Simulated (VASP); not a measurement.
# MnS (Alabandite): cell size against the level of theory, part 2 of 3

How close do the usual functionals, with and without dispersion, come to the cell of MnS (Alabandite)? LASPH is on for some levels and off for others; the table marks which. The start is a cell from a database of measured crystal structures.

VASP 6.6.1, plane waves and PAW; the level of theory is named at each step.

Still holding for the runs below: The cell holds one magnetic atom, so no antiferromagnetic order fits into it. Experiment finds antiferromagnetic order in this phase (below 150 K, arxiv:1108.4537), so this ferromagnetic run describes another state. The k-mesh is coarse for a metal.

So far. Step 2 (Relaxation with PBE): It ends with forces that vanish by symmetry and a pressure of 0.01 GPa. The volume lies -7.2 % from that of the database's start, which holds the thermal and zero-point expansion of its experiment. The conventional cell has a = 5.095 Å. Against its usual tendency, PBE gives a cell smaller than the listed one. The largest moment is 4.10 μB.

## 3. Relaxation with LDA

This step: LDA, spin-polarised from a ferromagnetic start (one magnetic atom a cell); plane waves and PAW (Mn_pv, S) (VASP 6.6.1).

LDA, the lowest rung, knows the local density alone.

Input file INCAR:

```
SYSTEM = MnS
PREC = Accurate
ENCUT = 520
EDIFF = 1E-06
NELM = 100
ISMEAR = -1
SIGMA = 0.05
LREAL = .FALSE.
ALGO = Normal
GGA = CA
NBANDS = 19
ISPIN = 2
MAGMOM = 4 0
LMAXMIX = 4
LORBIT = 11
LWAVE = .FALSE.
LCHARG = .FALSE.
KPAR = 2
IBRION = 2
NSW = 60
ISIF = 3
EDIFFG = -0.01
```

Input file POSCAR:

```
MnS
1.0
    0.0000000000      2.6122500000      2.6122500000
    2.6122500000      0.0000000000      2.6122500000
    2.6122500000      2.6122500000      0.0000000000
Mn S
1 1
Direct
    0.0000000000      0.0000000000      0.0000000000
    0.5000000000      0.5000000000      0.5000000000
```

Input file KPOINTS:

```
Automatic mesh
0
Gamma
6 6 6
0 0 0
```

The projector-augmented-wave data sets are Mn_pv and S (PBE family, release 64).

Started as:

```sh
> mpirun -np 2 vasp_std
```

The program printed:

```text
[banner, memory and clock lines left out]
running    2 mpi-ranks, on    1 nodes
 distrk:  each k-point on    1 cores,    2 groups
 distr:  one band on    1 cores,    1 groups

 POSCAR found type information on POSCAR MnS
 POSCAR found :  2 types and       2 ions
|                                                                             |
|               ----> ADVICE to this user running VASP <----                  |
|                                                                             |
|     You enforced a specific xc type in the INCAR file but a different       |
|     [... a line on the potential file left out ...]
|     I HOPE YOU KNOW WHAT YOU ARE DOING!                                     |
|                                                                             |

 LDA part: xc-table for (Slater(with rela. corr.)+CA(PZ))
 , standard interpolation
 POSCAR, INCAR and KPOINTS ok, starting setup
 FFT: planning ... GRIDC
 FFT: planning ... GRID_SOFT
 FFT: planning ... GRID
 WAVECAR not read
 entering main loop
       N       E                     dE             d eps       ncg     rms          rms(c)
DAV:   1     0.148512763360E+03    0.14851E+03   -0.10255E+04  1216   0.104E+03
DAV:   2    -0.856179925833E+01   -0.15707E+03   -0.14856E+03  1290   0.288E+02
DAV:   3    -0.161724681153E+02   -0.76107E+01   -0.75133E+01  1418   0.691E+01
DAV:   4    -0.162747660102E+02   -0.10230E+00   -0.10219E+00  1367   0.815E+00
DAV:   5    -0.162763064860E+02   -0.15405E-02   -0.15404E-02  1365   0.106E+00    0.111E+01
DAV:   6    -0.152050699850E+02    0.10712E+01   -0.69074E+00  1342   0.309E+01    0.107E+01
DAV:   7    -0.150125908017E+02    0.19248E+00   -0.96064E-01  1312   0.144E+01    0.531E+00
DAV:   8    -0.150094307160E+02    0.31601E-02   -0.34882E-02  1344   0.145E+00    0.288E+00
DAV:   9    -0.150011226104E+02    0.83081E-02   -0.89802E-03  1560   0.101E+00    0.563E-01
DAV:  10    -0.150026496049E+02   -0.15270E-02   -0.30579E-03  1317   0.568E-01    0.154E-01
DAV:  11    -0.150026032490E+02    0.46356E-04   -0.45901E-04  1359   0.138E-01    0.980E-02
DAV:  12    -0.150026177300E+02   -0.14481E-04   -0.55706E-05  1359   0.619E-02    0.617E-02
DAV:  13    -0.150026196998E+02   -0.19698E-05   -0.25553E-06  1317   0.176E-02    0.370E-02
DAV:  14    -0.150026226468E+02   -0.29470E-05   -0.15033E-06  1084   0.147E-02    0.468E-03
DAV:  15    -0.150026226773E+02   -0.30469E-07   -0.22363E-07   656   0.312E-03
   1 F= -.15002623E+02 E0= -.14998473E+02  d E =-.150026E+02  mag=     4.4911
 curvature:   0.00 expect dE= 0.000E+00 dE for cont linesearch  0.000E+00
 trial: gam= 0.00000 g(F)=  0.865E-61 g(S)=  0.588E+00 ort = 0.000E+00 (trialstep = 0.100E+01)
 search vector abs. value=  0.588E+00
 bond charge predicted
       N       E                     dE             d eps       ncg     rms          rms(c)
DAV:   1    -0.304119846748E+02   -0.15409E+02   -0.16176E+02  1303   0.149E+02    0.420E+01
DAV:   2    -0.259213742680E+02    0.44906E+01   -0.96452E+01  1273   0.111E+02    0.317E+01
DAV:   3    -0.160765950160E+02    0.98448E+01   -0.81341E+01  1303   0.804E+01    0.143E+01
DAV:   4    -0.150268703866E+02    0.10497E+01   -0.45531E+00  1319   0.184E+01    0.906E+00
DAV:   5    -0.153311867472E+02   -0.30432E+00   -0.24720E-01  1452   0.441E+00    0.637E+00
DAV:   6    -0.153919282818E+02   -0.60742E-01   -0.13997E-01  1449   0.402E+00    0.207E+00
DAV:   7    -0.153942183909E+02   -0.22901E-02   -0.27961E-02  1318   0.159E+00    0.777E-01
DAV:   8    -0.153919015778E+02    0.23168E-02   -0.37158E-03  1340   0.680E-01    0.339E-01
DAV:   9    -0.153915097803E+02    0.39180E-03   -0.86331E-04  1334   0.350E-01    0.247E-01
DAV:  10    -0.153914989960E+02    0.10784E-04   -0.91956E-05  1343   0.114E-01    0.765E-02
DAV:  11    -0.153915007354E+02   -0.17394E-05   -0.14900E-05  1313   0.355E-02    0.423E-02
DAV:  12    -0.153915001411E+02    0.59423E-06   -0.22979E-06   974   0.167E-02
   2 F= -.15391500E+02 E0= -.15386170E+02  d E =-.388877E+00  mag=     3.4860
[...]
3 F= -.15300904E+02 E0= -.15293173E+02  d E =-.298281E+00  mag=     3.1728
[...]
4 F= -.15422034E+02 E0= -.15417638E+02  d E =-.419411E+00  mag=     3.4456
[...]
5 F= -.15421795E+02 E0= -.15417406E+02  d E =-.419172E+00  mag=     3.4444
[...]
6 F= -.15421916E+02 E0= -.15417509E+02  d E =-.121507E-03  mag=     3.4455
 trial-energy change:   -0.000122  1 .order   -0.000099   -0.000788    0.000590
 step:   0.6251(harm=  0.6003)  dis= 0.00000  next Energy=   -15.422034 (dE=-0.239E-03)
 bond charge predicted
       N       E                     dE             d eps       ncg     rms          rms(c)
DAV:   1    -0.154251433593E+02   -0.32272E-02   -0.35176E-02  1297   0.249E+00    0.517E-01
DAV:   2    -0.154231597761E+02    0.19836E-02   -0.13998E-02  1300   0.175E+00    0.491E-01
DAV:   3    -0.154221263266E+02    0.10334E-02   -0.16024E-03  1306   0.656E-01    0.114E-01
DAV:   4    -0.154220655545E+02    0.60772E-04   -0.17620E-04  1264   0.732E-02    0.644E-02
DAV:   5    -0.154220503985E+02    0.15156E-04   -0.29251E-05  1392   0.586E-02    0.276E-02
DAV:   6    -0.154220474707E+02    0.29278E-05   -0.27811E-06  1289   0.144E-02    0.933E-03
DAV:   7    -0.154220472111E+02    0.25959E-06   -0.48907E-07   920   0.590E-03
   7 F= -.15422047E+02 E0= -.15417652E+02  d E =-.252699E-03  mag=     3.4451
 curvature:  -0.30 expect dE=-0.219E-05 dE for cont linesearch -0.219E-05
 trial: gam= 0.00000 g(F)=  0.212E-60 g(S)=  0.731E-05 ort =-0.741E-04 (trialstep = 0.965E+00)
 search vector abs. value=  0.731E-05
 reached required accuracy - stopping structural energy minimisation
```

The job ended after 78 s (2 MPI ranks of AMD EPYC 7R43, shared host; peak memory 0.26 GiB; 2.6 min of CPU time).

From OUTCAR (step 3):

```text
The static configuration has the point symmetry O_h .

 Found     16 irreducible k-points:

   NELECT =      19.0000    total number of electrons

 E-fermi :   9.2898

 spin component 1
 k-point     1 :       0.0000    0.0000    0.0000
  band No.  band energies     occupation
    ...
      8       6.3572      1.00000
      9       6.3572      1.00000
     10       7.3268      1.00000
     11       7.3268      1.00000
     12       7.3268      1.00000
     13      13.5131      0.00000
     14      18.8990      0.00000
     15      18.8990      0.00000
     16      18.8990      0.00000
     17      20.3199      0.00000
    ...

 k-point     2 :       0.1667    0.0000    0.0000
  band No.  band energies     occupation
    ...
      8       6.4656      1.00000
      9       6.4656      1.00000
     10       7.2625      1.00000
     11       8.7525      0.99998
     12       8.7525      0.99998
     13      14.6561      0.00000
     14      17.3647      0.00000
     15      18.5145      0.00000
     16      18.5145      0.00000
     17      20.8442      0.00000
    ...

 k-point     3 :       0.3333    0.0000    0.0000
  band No.  band energies     occupation
    ...
      6       4.1249      1.00000
      7       4.1249      1.00000
      8       6.9580      1.00000
      9       6.9580      1.00000
     10       7.5112      1.00000
     11      10.3844      0.00000
     12      10.3844      0.00000
     13      13.4307      0.00000
     14      16.3860      0.00000
     15      16.3860      0.00000
    ...

 k-point     4 :       0.5000    0.0000    0.0000
  band No.  band energies     occupation
    ...
      6       3.7613      1.00000
      7       3.7613      1.00000
      8       7.2367      1.00000
      9       7.2367      1.00000
     10       7.7508      1.00000
     11      11.1956      0.00000
     12      11.1956      0.00000
     13      12.4643      0.00000
     14      15.1880      0.00000
     15      15.1880      0.00000
    ...

  Total       -0.0100520     -0.0100520     -0.0100520      0.0000000     -0.0000000     -0.0000000
  in kB       -0.5886148     -0.5886148     -0.5886148      0.0000000     -0.0000000     -0.0000000
  external PRESSURE =      -0.5886148 kB  Pullay stress =       0.0000000 kB

  energy-cutoff  :      520.00
  volume of cell :       27.36
      direct lattice vectors                 reciprocal lattice vectors
    -0.000000000  2.391662685  2.391662685    -0.209059582  0.209059582  0.209059582
     2.391662685 -0.000000000  2.391662685     0.209059582 -0.209059582  0.209059582
     2.391662685  2.391662685  0.000000000     0.209059582  0.209059582 -0.209059582

 POSITION                                       TOTAL-FORCE (eV/Angst)
 -----------------------------------------------------------------------------------
      0.00000      0.00000      0.00000         0.000000     -0.000000     -0.000000
      2.39166      2.39166      2.39166        -0.000000      0.000000      0.000000
 -----------------------------------------------------------------------------------
    total drift:                               -0.000000      0.000000      0.000000

  FREE ENERGIE OF THE ION-ELECTRON SYSTEM (eV)
  ---------------------------------------------------
  free  energy   TOTEN  =       -15.4220472111 eV

  energy  without entropy=      -15.4132574967  energy(sigma->0) =      -15.41765235

 total charge
# of ion       s       p       d       tot
------------------------------------------
    1        0.276   6.254   5.165  11.695
    2        1.315   2.397   0.000   3.712
--------------------------------------------------
tot          1.590   8.651   5.165  15.407

 magnetization (x)
# of ion       s       p       d       tot
------------------------------------------
    1        0.051   0.034   3.116   3.200
    2        0.020   0.030   0.000   0.050
--------------------------------------------------
tot          0.071   0.064   3.116   3.251

[... 8 parts as in an earlier step ...]

[... 9 further parts left out ...]
```

The PAW data sets were made with PBE, though LDA sets exist; this is a small mismatch. After so large a change of volume the plane waves of the start cell no longer fit, so the final stress carries a basis-set error.

Relaxation path:

| step | energy less that of the first step (eV) | largest force (eV/Å) | pressure (GPa) | volume (Å³) |
| --- | --- | --- | --- | --- |
| 1 | 0.0000 | 0.0000 | -12.81 | 35.65 |
| 2 | -0.3889 | 0.0000 | -6.36 | 28.79 |
| 3 | -0.2983 | 0.0000 | 14.68 | 24.73 |
| 4 | -0.4194 | 0.0000 | -0.29 | 27.39 |
| 5 | -0.4192 | 0.0000 | 0.60 | 27.24 |
| 6 | -0.4193 | 0.0000 | -0.44 | 27.45 |
| 7 | -0.4194 | 0.0000 | -0.06 | 27.36 |

| conventional cell, symmetrised | before | after | change |
| --- | --- | --- | --- |
| a (Å) | 5.224 | 4.783 | -8.4 % |
| b (Å) | 5.224 | 4.783 | -8.4 % |
| c (Å) | 5.224 | 4.783 | -8.4 % |
| volume (Å³/atom) | 17.83 | 13.68 | -23.3 % |

The relaxed structure:

```xyz
2
Lattice="0.0000 2.3917 2.3917 2.3917 0.0000 2.3917 2.3917 2.3917 0.0000" Properties=species:S:1:pos:R:3 pbc="T T T"
Mn    0.0000    0.0000    0.0000
S     2.3917    2.3917    2.3917
```

This step gave:

```
free energy (TOTEN)                               : -15.42 eV
energy at zero smearing                           : -15.42 eV
Fermi energy                                      : 9.290 eV
pressure                                          : -0.05886 GPa
moment of the cell, from the last line of the log : 3.445 μB
SCF cycles over all ionic steps                   : 73
```

Spin moment in the PAW sphere by atom:

| atom | spin moment in the PAW sphere (μB) |
| --- | --- |
| Mn1 | 3.20 |
| S2 | 0.05 |

It ends at 13.68 Å³/atom, -23.3 % from the start, with -0.06 GPa left. The conventional cell has a = 4.783 Å. The largest moment is 3.20 μB. That is far more than a functional's usual error.

## 4. Relaxation with r2SCAN

This step: r2SCAN, spin-polarised from a ferromagnetic start (one magnetic atom a cell); plane waves and PAW (Mn_pv, S) (VASP 6.6.1).

r2SCAN adds the kinetic-energy density, costs more than a GGA and is run with LASPH.

INCAR: that of step 3 with these lines changed.

```diff
@@ -9,3 +9,4 @@
 ALGO = Normal
-GGA = CA
+METAGGA = R2SCAN
+LASPH = .TRUE.
 NBANDS = 19
```

POSCAR is that of step 3.

KPOINTS is that of step 3.

Started as:

```sh
> mpirun -np 2 vasp_std
```

The program printed:

```text
[banner, memory and clock lines left out]
running    2 mpi-ranks, on    1 nodes
[...]
[... a notice as in an earlier step ...]

 LDA part: xc-table for (None), standard interpolation
 POSCAR, INCAR and KPOINTS ok, starting setup
[...]
entering main loop
       N       E                     dE             d eps       ncg     rms          rms(c)
DAV:   1     0.142021055835E+03    0.14202E+03   -0.10510E+04  1216   0.107E+03
DAV:   2    -0.211667957707E+02   -0.16319E+03   -0.15407E+03  1290   0.298E+02
DAV:   3    -0.290311891859E+02   -0.78644E+01   -0.77724E+01  1402   0.717E+01
DAV:   4    -0.291372929522E+02   -0.10610E+00   -0.10600E+00  1362   0.842E+00
[...]
DAV:  14    -0.248752800973E+02   -0.16098E-04   -0.76993E-06  1258   0.288E-02    0.140E-02
DAV:  15    -0.248752821114E+02   -0.20141E-05   -0.23410E-06  1313   0.124E-02    0.573E-03
DAV:  16    -0.248752829995E+02   -0.88810E-06   -0.31472E-07   647   0.398E-03
   1 F= -.24875283E+02 E0= -.24874084E+02  d E =-.248753E+02  mag=     4.9688
[...]
N       E                     dE             d eps       ncg     rms          rms(c)
DAV:   1    -0.248874836913E+02   -0.12202E-01   -0.19089E-01  1291   0.566E+00    0.115E+00
DAV:   2    -0.248750241735E+02    0.12460E-01   -0.25934E-02  1306   0.239E+00    0.982E-01
DAV:   3    -0.248760699932E+02   -0.10458E-02   -0.29920E-03  1289   0.460E-01    0.259E-01
DAV:   4    -0.248758153728E+02    0.25462E-03   -0.29279E-04  1336   0.141E-01    0.150E-01
DAV:   5    -0.248757011703E+02    0.11420E-03   -0.12561E-04  1338   0.703E-02    0.755E-02
DAV:   6    -0.248757008355E+02    0.33478E-06   -0.47374E-05  1380   0.783E-02    0.476E-02
DAV:   7    -0.248756737002E+02    0.27135E-04   -0.18713E-05  1275   0.486E-02    0.633E-03
DAV:   8    -0.248756722873E+02    0.14129E-05   -0.55749E-07   820   0.644E-03    0.326E-03
DAV:   9    -0.248756719358E+02    0.35154E-06   -0.87779E-08   620   0.254E-03
   2 F= -.24875672E+02 E0= -.24874287E+02  d E =-.388936E-03  mag=     4.9631
 trial-energy change:   -0.000389  1 .order   -0.000303   -0.000730    0.000124
 step:   0.9062(harm=  0.8548)  dis= 0.00000  next Energy=   -24.875678 (dE=-0.395E-03)
 reached required accuracy - stopping structural energy minimisation
```

Run time: 2.5 min. Hardware: 2 MPI ranks; peak memory 0.3 GiB; 5.1 min of CPU time.

OUTCAR, selected parts (step 4):

```text
  Total        0.0170556      0.0170556      0.0170556     -0.0000000      0.0000000     -0.0000000
  in kB        0.7720817      0.7720817      0.7720817     -0.0000000      0.0000000     -0.0000000
  external PRESSURE =       0.7720817 kB  Pullay stress =       0.0000000 kB

 POSITION                                       TOTAL-FORCE (eV/Angst)
 -----------------------------------------------------------------------------------
      2.60592      2.60592      0.00000         0.000000     -0.000000     -0.000000
      2.60592      2.60592      2.60592        -0.000000      0.000000      0.000000
 -----------------------------------------------------------------------------------
    total drift:                                0.000000      0.000000      0.000000

  FREE ENERGIE OF THE ION-ELECTRON SYSTEM (eV)
  ---------------------------------------------------
  free  energy   TOTEN  =       -24.8756719358 eV

  energy  without entropy=      -24.8729028936  energy(sigma->0) =      -24.87428741

 magnetization (x)
# of ion       s       p       d       tot
------------------------------------------
    1        0.050   0.037   4.401   4.488
    2        0.029   0.106   0.000   0.135
--------------------------------------------------
tot          0.080   0.143   4.401   4.623

[... 2 parts as in an earlier step ...]

[... 2 further parts left out ...]
[key lines of the parts left out:]
E-fermi :   6.6688
```

The PAW data sets were made with PBE, which is usual practice but a small mismatch for other functionals.

The steps of the relaxation:

| step | energy less that of the first step (eV) | largest force (eV/Å) | pressure (GPa) | volume (Å³) |
| --- | --- | --- | --- | --- |
| 1 | 0.0000 | 0.0000 | -0.45 | 35.65 |
| 2 | -0.0004 | 0.0000 | 0.08 | 35.39 |

| conventional cell, symmetrised | before | after | change |
| --- | --- | --- | --- |
| a (Å) | 5.224 | 5.212 | -0.2 % |
| b (Å) | 5.224 | 5.212 | -0.2 % |
| c (Å) | 5.224 | 5.212 | -0.2 % |
| volume (Å³/atom) | 17.83 | 17.70 | -0.7 % |

The relaxed structure:

```xyz
2
Lattice="0.0000 2.6059 2.6059 2.6059 0.0000 2.6059 2.6059 2.6059 0.0000" Properties=species:S:1:pos:R:3 pbc="T T T"
Mn    0.0000    0.0000    0.0000
S     2.6059    2.6059    2.6059
```

It ends at 17.70 Å³/atom, -0.7 % from the start, with 0.08 GPa left. The conventional cell has a = 5.212 Å. The largest moment is 4.49 μB.

(Continued in part 3 of 3.)

[Lines on the potential files, build, host, timing and source positions are cut from VASP's logs without a mark.]

[Logs are printed without paths, hosts, clocks, repeated set-up lines and the standing remarks that a program may print on its own settings, such as how far it seeks lower states.]

[Hosts, paths, dates, database ids (printed as entryN), source tags and the programs' standing remarks are cut or masked in the printed files.]

[A measured line is paired with the nearest computed mode of its activity, which favours agreement.]

[In band tables of VASP the shares of atoms and orbitals are scaled to a sum of 1 inside the atoms' spheres.]
